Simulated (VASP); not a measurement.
The cell holds one Ir (fcc) (100) slab, with vacuum along c, ions free to move until forces fall under 0.03 eV/Å, no reconstruction beyond this cell, dipole correction on.

Consider the following.

```yaml
crystal:
  lattice:
    - [2.71027, 0.00000, 0.00000]
    - [0.00000, 2.71027, 0.00000]
    - [0.00000, 0.00000, 26.47097]
  atoms:
    - { symbol: Ir, position: [0.00000, 0.50000, 0.32199] }
    - { symbol: Ir, position: [0.50000, 0.00000, 0.39070] }
    - { symbol: Ir, position: [0.00000, 0.50000, 0.46347] }
    - { symbol: Ir, position: [0.50000, 0.00000, 0.53653] }
    - { symbol: Ir, position: [0.00000, 0.50000, 0.60930] }
    - { symbol: Ir, position: [0.50000, 0.00000, 0.67801] }
```

All values below come from PBEsol GGA, VASP's PBE PAW potentials (set 64) (plane waves; VASP). Numerical set-up: 400 eV cut-off, 10×10×1 Γ-centred mesh, first-order Methfessel-Paxton smearing of 0.10 eV, potentials Ir.

Unless said otherwise, spin-orbit coupling is left out, though it shifts the bands of the heavy elements here.

```json
{
  "surface_energy": "3.22 J/m²",
  "work_function": "5.66 eV",
  "band gap (on the k-mesh)": "none (metal, semimetal or under 0.01 eV)"
}
```

Measured: work function 5.96 eV (computed value off by -0.30 eV), as given by Richard Tran et al., Surface Science (2019), arXiv:1902.07811.

The cell is a thin slab with vacuum, built from Ir (fcc): (100) face.
